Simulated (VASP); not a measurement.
# Al2HCl (Amm2) in VASP: settings compared

The runs below take Al2HCl through equation of state, hyperfine couplings, with PBE+D2, PBE+D3.

Program: VASP 6.6.1. These are calculated values, not measurements. Logs are shortened: lines on timing, memory, paths and dates and some standing lists are left out, and cuts for length are marked.

**1. The structure**

The structure is orthorhombic, space group Amm2 (No. 38). The conventional cell has a = 4.161 Å, b = 3.704 Å, c = 10.010 Å, α = 90.00°, β = 90.00°, γ = 90.00°. Al (site symmetry mm2) is surrounded by 3 Cl at 2.82 to 2.86 Å and 4 H at 2.85 Å. Al (site symmetry mm2) has 3 H at 2.80 to 2.88 Å and 4 Cl at 2.86 Å as nearest neighbours. H (site symmetry mm2) has 2 Cl at 2.60 Å and 7 Al at 2.80 to 2.88 Å as nearest neighbours. Around Cl (site symmetry mm2) lie 2 H at 2.60 Å and 7 Al at 2.82 to 2.86 Å.

The cell was built by a generator and needn't be a form met in nature.

**2. Equation of state, PBE+D2**

File run.py:

```python
from ase.calculators.vasp import Vasp
from ase.eos import EquationOfState
from ase.io import Trajectory
from ase.io import read
from ase.units import GPa

atoms = read('Al2HCl.cif')
calc = Vasp(
    directory='calc',
    xc='pbe',
    pp='PBE',
    setups='recommended',
    prec='Accurate',
    encut=520,
    ediff=1e-06,
    ismear=1,
    sigma=0.1,
    lreal=False,
    lasph=True,
    nelm=80,
    algo='Normal',
    isif=2,
    lwave=False,
    lcharg=False,
    ivdw=1,
    kpts=[7, 8, 8],
    gamma=True,
)
atoms.calc = calc
cell = atoms.cell.copy()
volumes, energies = [], []
traj = Trajectory('eos.traj', 'w')
for x in [0.94, 0.96, 0.98, 1.0, 1.02, 1.04, 1.06]:
    atoms.set_cell(cell * x ** (1 / 3), scale_atoms=True)
    volumes.append(atoms.get_volume())
    energies.append(atoms.get_potential_energy())
    traj.write(atoms)
    print(f'{x:5.2f} {volumes[-1]:12.5f} {energies[-1]:14.6f}')

v0, e0, B = EquationOfState(volumes, energies, eos='vinet').fit()
print(f'V0 = {v0:.4f} A^3, E0 = {e0:.6f} eV, B = {B / GPa:.2f} GPa')
```

File Al2HCl.cif:

```cif
data_Al2HCl
_cell_length_a 4.16144313
_cell_length_b 5.33672513
_cell_length_c 5.33672513
_cell_angle_alpha 40.60928035
_cell_angle_beta 90.00000000
_cell_angle_gamma 90.00000000
_space_group_name_H-M_alt 'P1'
_space_group_name_Hall 'P 1'
_space_group_IT_number 1
loop_
_space_group_symop_operation_xyz
'x,y,z'
loop_
_atom_site_label
_atom_site_type_symbol
_atom_site_symmetry_multiplicity
_atom_site_Wyckoff_symbol
_atom_site_fract_x
_atom_site_fract_y
_atom_site_fract_z
_atom_site_occupancy
Al1 Al 1 a 0.0000000000 0.1402642700 0.1402642700 1
Al2 Al 1 a 0.5000000000 0.8588764100 0.8588764100 1
H1 H 1 a 0.5000000000 0.5787154400 0.5787154400 1
Cl1 Cl 1 a 0.0000000000 0.4221438800 0.4221438800 1
```

Potentials or basis: VASP PAW PBE potentials, release 64 (Al, H, Cl).

Started as:

```sh
$ python run.py
```

The program printed:

```text
0.94     72.51601     -11.140240
 0.96     74.05890     -11.137244
 0.98     75.60179     -11.129261
 1.00     77.14469     -11.116954
 1.02     78.68758     -11.100775
 1.04     80.23048     -11.081118
 1.06     81.77337     -11.058589
<dir> UserWarning: The minimum volume of your fit is not in your volumes.  You may not have a minimum in your dataset!
  warnings.warn(
V0 = 72.4313 A^3, E0 = -11.140247 eV, B = 27.51 GPa
```

OUTCAR:

```text
ENCUT = 520.000000
   EDIFF = 1.00e-06
   GGA = PE
   PREC = Accurate
   ISIF = 2
   ISMEAR = 1
   NELM = 80
   IVDW = 1
   LASPH = .TRUE.
   LREAL = .FALSE.
  IVDW =   1

 ion  position               nearest neighbor table
   1  0.000  0.140  0.140-   4 2.88   4 2.92   4 2.92
   2  0.500  0.859  0.859-   4 2.91   4 2.91   4 2.91   4 2.91
   3  0.500  0.579  0.579-
   4  0.000  0.422  0.422-   1 2.88   2 2.91   2 2.91   2 2.91   2 2.91   1 2.92   1 2.92

  LATTYP: Found a base centered orthorhombic cell.
 ALAT       =     3.7764533127
 B/A-ratio  =     2.7026785750
 C/A-ratio  =     1.1235570584

  Lattice vectors:

 A1 = (   0.0000000000,  -4.1309202409,  -3.5417876553)
 A2 = (   0.0000000000,   5.4413933723,   0.0000000000)
 A3 = (   4.2430607751,   0.0000000000,   0.0000000000)

Analysis of symmetry for initial positions (statically):
=====================================================================
 Subroutine PRICEL returns:
 Original cell was already a primitive cell.

 Routine SETGRP: Setting up the symmetry group for a
 base centered orthorhombic supercell.

 Subroutine GETGRP returns: Found  4 space group operations
 (whereof  4 operations were pure point group operations)
 out of a pool of  8 trial point group operations.

The static configuration has the point symmetry C_2v.

Analysis of symmetry for dynamics (positions and initial velocities):
=====================================================================
 Subroutine PRICEL returns:
 Original cell was already a primitive cell.

 Routine SETGRP: Setting up the symmetry group for a
 base centered orthorhombic supercell.

 Subroutine GETGRP returns: Found  4 space group operations
 (whereof  4 operations were pure point group operations)
 out of a pool of  8 trial point group operations.

The dynamic configuration has the point symmetry C_2v.

 Subroutine INISYM returns: Found  4 space group operations
 (whereof  4 operations are pure point group operations),
 and found     1 'primitive' translations

----------------------------------------------------------------------------------------

                                     Primitive cell

  volume of cell :      81.7734

  direct lattice vectors                    reciprocal lattice vectors
     4.243060775  0.000000000  0.000000000     0.235678924  0.000000000  0.000000000
     0.000000000  5.441393372  0.000000000     0.000000000  0.183776458 -0.214345399
     0.000000000  4.130920241  3.541787655     0.000000000  0.000000000  0.282343296

  length of vectors
     4.243060775  5.441393372  5.441393372     0.235678924  0.282343296  0.282343296

  position of ions in fractional coordinates (direct lattice)
     0.000000000  0.140264270  0.140264270
     0.500000000  0.858876410  0.858876410
     0.500000000  0.578715440  0.578715440
     0.000000000  0.422143880  0.422143880

  ion indices of the primitive-cell ions
   primitive index   ion index
                 1           1
                 2           2
                 3           3
                 4           4

----------------------------------------------------------------------------------------

 KPOINTS: KPOINTS created by Atomic Simulation Env

Automatic generation of k-mesh.
 Grid dimensions read from file:
 generate k-points for:    7    8    8

 Generating k-lattice:

  Cartesian coordinates                     Fractional coordinates (reciprocal lattice)
     0.033668418  0.000000000  0.000000000     0.142857143  0.000000000  0.000000000
     0.000000000  0.022972057 -0.026793175     0.000000000  0.125000000  0.000000000
     0.000000000  0.000000000  0.035292912     0.000000000  0.000000000  0.125000000

  Length of vectors
     0.033668418  0.035292912  0.035292912

  Shift w.r.t. Gamma in fractional coordinates (k-lattice)
     0.000000000  0.000000000  0.000000000

 Subroutine IBZKPT returns following result:
 ===========================================

 Found     84 irreducible k-points:

 Following reciprocal coordinates:
            Coordinates               Weight
  0.000000  0.000000  0.000000      1.000000
  0.142857  0.000000  0.000000      2.000000
  0.285714  0.000000  0.000000      2.000000
  0.428571  0.000000  0.000000      2.000000
  0.000000  0.125000  0.000000      4.000000
  0.142857  0.125000  0.000000      8.000000
[... 16 lines left out ...]
  0.285714  0.125000  0.125000      4.000000
  0.428571  0.125000  0.125000      4.000000
 [... further k-points ...]
   k-points           NKPTS =     84   k-points in BZ     NKDIM =     84   number of bands    NBANDS=     11
   number of dos      NEDOS =    301   number of ions     NIONS =      4
   total plane-waves  NPLWV =  51200
   dimension x,y,z NGX =    32 NGY =   40 NGZ =   40
   dimension x,y,z NGXF=    64 NGYF=   80 NGZF=   80
   ions per type =               2   1   1
   NGX,Y,Z   is equivalent  to a cutoff of  12.54, 12.22, 12.22 a.u.
   NGXF,Y,Z  is equivalent  to a cutoff of  25.08, 24.44, 24.44 a.u.
 SYSTEM =  unknown system
   PREC   = accura    normal or accurate (medium, high low for compatibility)
   ISTART =      0    job   : 0-new  1-cont  2-samecut
   ICHARG =      2    charge: 1-file 2-atom 10-const
   ISPIN  =      1    spin polarized calculation?
   LNONCOLLINEAR =      F non collinear calculations
   LSORBIT =      F    spin-orbit coupling
   LASPH  =      T    aspherical Exc in radial PAW
   ENCUT  =  520.0 eV  38.22 Ry    6.18 a.u.   7.89 10.12 10.12*2*pi/ulx,y,z
   NELM   =     80;   NELMIN=  2; NELMDL=  0     # of ELM steps
   EDIFF  = 0.1E-05   stopping-criterion for ELM
   LREAL  =      F    real-space projection
   EDIFFG = 0.1E-04   stopping-criterion for IOM
   NSW    =      0    number of steps for IOM
   IBRION =     -1    ionic relax: 0-MD 1-quasi-New 2-CG
   NFREE  =      0    steps in history (QN), initial steepest desc. (CG)
   ISIF   =      2    stress and relaxation
   ISYM   =      2    0-nonsym 1-usesym 2-fastsym
   POTIM  = 0.5000    time-step for ionic-motion
   TEBEG  =    0.0;   TEEND  =   0.0 temperature during run
   PSTRESS=    0.0 pullay stress
   NELECT =      14.0000    total number of electrons
   NUPDOWN=      -1.0000    fix difference up-down
   EMIN   =  10.00;   EMAX   =-10.00  energy-range for DOS
   EFERMI =   0.00;   METHOD = LEGACY
   ISMEAR =     1;   SIGMA  =   0.10  broadening in eV -4-tet -1-fermi 0-gaus
   EFERMI_NEDOS =   21; number of points for ismear=-14 and -15
   IALGO  =     38    algorithm
   IMIX   =      4    mixing-type and parameters
     AMIX     =   0.40;   BMIX     =  1.00
     AMIX_MAG =   1.60;   BMIX_MAG =  1.00
  volume/ion in A,a.u.               =      20.44       137.96
  Fermi-wavevector in a.u.,A,eV,Ry     =   0.909034  1.717826 11.243081  0.826343
  Thomas-Fermi vector in A             =   2.033031
   LORBIT       =      0    0 simple, 1 ext, 2 COOP (PROOUT), +10 PAW based schemes
   GGA     = PE    functional components
   LHFCALC =     F    Hartree Fock is set to
   AEXX    =    0.0000 exact exchange contribution
   IVDW    =     1    specifies the selected vdW correction
   LEPSILON=     F    determine dielectric tensor
   LRPA    =     F    only Hartree local field effects (RPA)
 non-spin polarized calculation
 Methfessel and Paxton  Order N= 1 SIGMA  =   0.10
  energy-cutoff  :      520.00
  volume of cell :       81.77
 maximum number of plane-waves:      2228
 NGX is ok and might be reduce to    32
   NGX = 15   NGY = 21   NGZ = 21

 number of electron      13.9999997 magnetization

 Free energy of the ion-electron system (eV)
  ---------------------------------------------------
  ext. energy  EPLUGINS =         0.00000000
  ---------------------------------------------------
  free energy    TOTEN  =       -10.39391878 eV

  energy without entropy =      -10.39335918  energy(sigma->0) =      -10.39373225

 E-fermi :   3.7043     XC(G=0):  -8.6500

 val. band max:        3.6959050581   @ k =   0.1429  -0.1250   0.1250
 cond. band min:       3.7250364043   @ k =   0.4286   0.5000   0.0000
 fundamental gap:      0.0291313463
 Fermi energy:         3.7042754303

 k-point     1 :       0.0000    0.0000    0.0000
  band No.  band energies     occupation
      1     -12.9707      2.00000
      2      -2.3701      2.00000
      3      -2.1342      2.00000
      4      -1.2866      2.00000
      5      -0.7720      2.00000
      6       1.5921      2.00000
      7       3.8804     -0.03192
      8       4.7809     -0.00000
      9       6.1257      0.00000
     10       6.8372      0.00000
     11       8.1211      0.00000

 k-point     2 :       0.1429    0.0000    0.0000
  band No.  band energies     occupation
      1     -12.9499      2.00000
      2      -2.6662      2.00000
      3      -2.0695      2.00000
      4      -1.1767      2.00000
      5      -0.7442      2.00000
      6       1.9559      2.00000
      7       3.4984      2.01315
      8       4.5025     -0.00000
      9       6.3095      0.00000
     10       6.9408      0.00000
     11       7.9021      0.00000
[... 295 lines left out ...]
 k-point    24 :       0.4286    0.1250    0.1250
  band No.  band energies     occupation
      1     -12.8594      2.00000
      2      -3.5408      2.00000
      3      -2.0603      2.00000
      4      -0.6317      2.00000
      5       0.0384      2.00000
      6       1.1612      2.00000
      7       2.9387      2.00000
      8       5.0903     -0.00000
      9       6.0362      0.00000
     10       7.3772      0.00000
     11       7.4709      0.00000

 [... further k-points ...]

------------------------ aborting loop because EDIFF is reached ----------------------------------------

  DFT-D2 method for vdW energy calculation

  Number of pair interactions contributing to vdW energy:   64110

  Edisp (eV):   -0.66486

  FORCE on cell =-STRESS in cart. coord.  units (eV):
  Direction    XX          YY          ZZ          XY          YZ          ZX
  --------------------------------------------------------------------------------------
  -------------------------------------------------------------------------------------
  Total      -0.49390    -0.82151    -2.50878     0.00000     0.72332     0.00000
  in kB      -9.67686   -16.09580   -49.15418     0.00000    14.17188     0.00000
  external pressure =      -24.98 kB  Pullay stress =        0.00 kB

 VOLUME and BASIS-vectors are now :
 -----------------------------------------------------------------------------
  energy-cutoff  :      520.00
  volume of cell :       81.77
      direct lattice vectors                 reciprocal lattice vectors
     4.243060775  0.000000000  0.000000000     0.235678924  0.000000000  0.000000000
     0.000000000  5.441393372  0.000000000     0.000000000  0.183776458 -0.214345399
     0.000000000  4.130920241  3.541787655     0.000000000  0.000000000  0.282343296

 POSITION                                       TOTAL-FORCE (eV/Angst)
 -----------------------------------------------------------------------------------
      0.00000      1.34265      0.49679         0.000000     -0.207765     -0.076874
      2.12153      8.22143      3.04196         0.000000      0.018476      0.006836
      2.12153      5.53965      2.04969         0.000000      0.540009      0.199805
      0.00000      4.04089      1.49514         0.000000     -0.350720     -0.129768
 -----------------------------------------------------------------------------------
    total drift:                                0.000000      0.000056      0.000021

  FREE ENERGIE OF THE ION-ELECTRON SYSTEM (eV)
  ---------------------------------------------------
  free  energy   TOTEN  =       -11.0587754966 eV

  energy  without entropy=      -11.0582159000  energy(sigma->0) =      -11.05858896
```

INCAR:

```text
ENCUT = 520.000000
SIGMA = 0.100000
EDIFF = 1.00e-06
ALGO = Normal
GGA = PE
PREC = Accurate
ISIF = 2
ISMEAR = 1
NELM = 80
IVDW = 1
LASPH = .TRUE.
LCHARG = .FALSE.
LWAVE = .FALSE.
LREAL = .FALSE.
```

Wall time 5.8 min (1 thread of Intel Xeon Platinum 8375C at 2.90GHz (Ice Lake), shared host); peak memory 0.26 GiB.

What came out:

```
Equilibrium volume                        : 18.11 Å³/atom (rough: see the caveat)
Bulk modulus at fixed shape and positions : 28 GPa (rough)
```

Energy against volume, from the lowest point:
```
volume (Å³/atom)  energy (meV/atom)
          18.129               0.00
          18.515               0.75
          18.900               2.74
          19.286               5.82
          19.672               9.87
          20.058              14.78
          20.443              20.41
```

Caveat: the minimum lies near or beyond the end of the volumes run; the cell was scaled at fixed shape and fractional positions, which overstates the stiffness of a crystal with free parameters, most of all of layers and chains.

(Continued in part 2 of 2.)
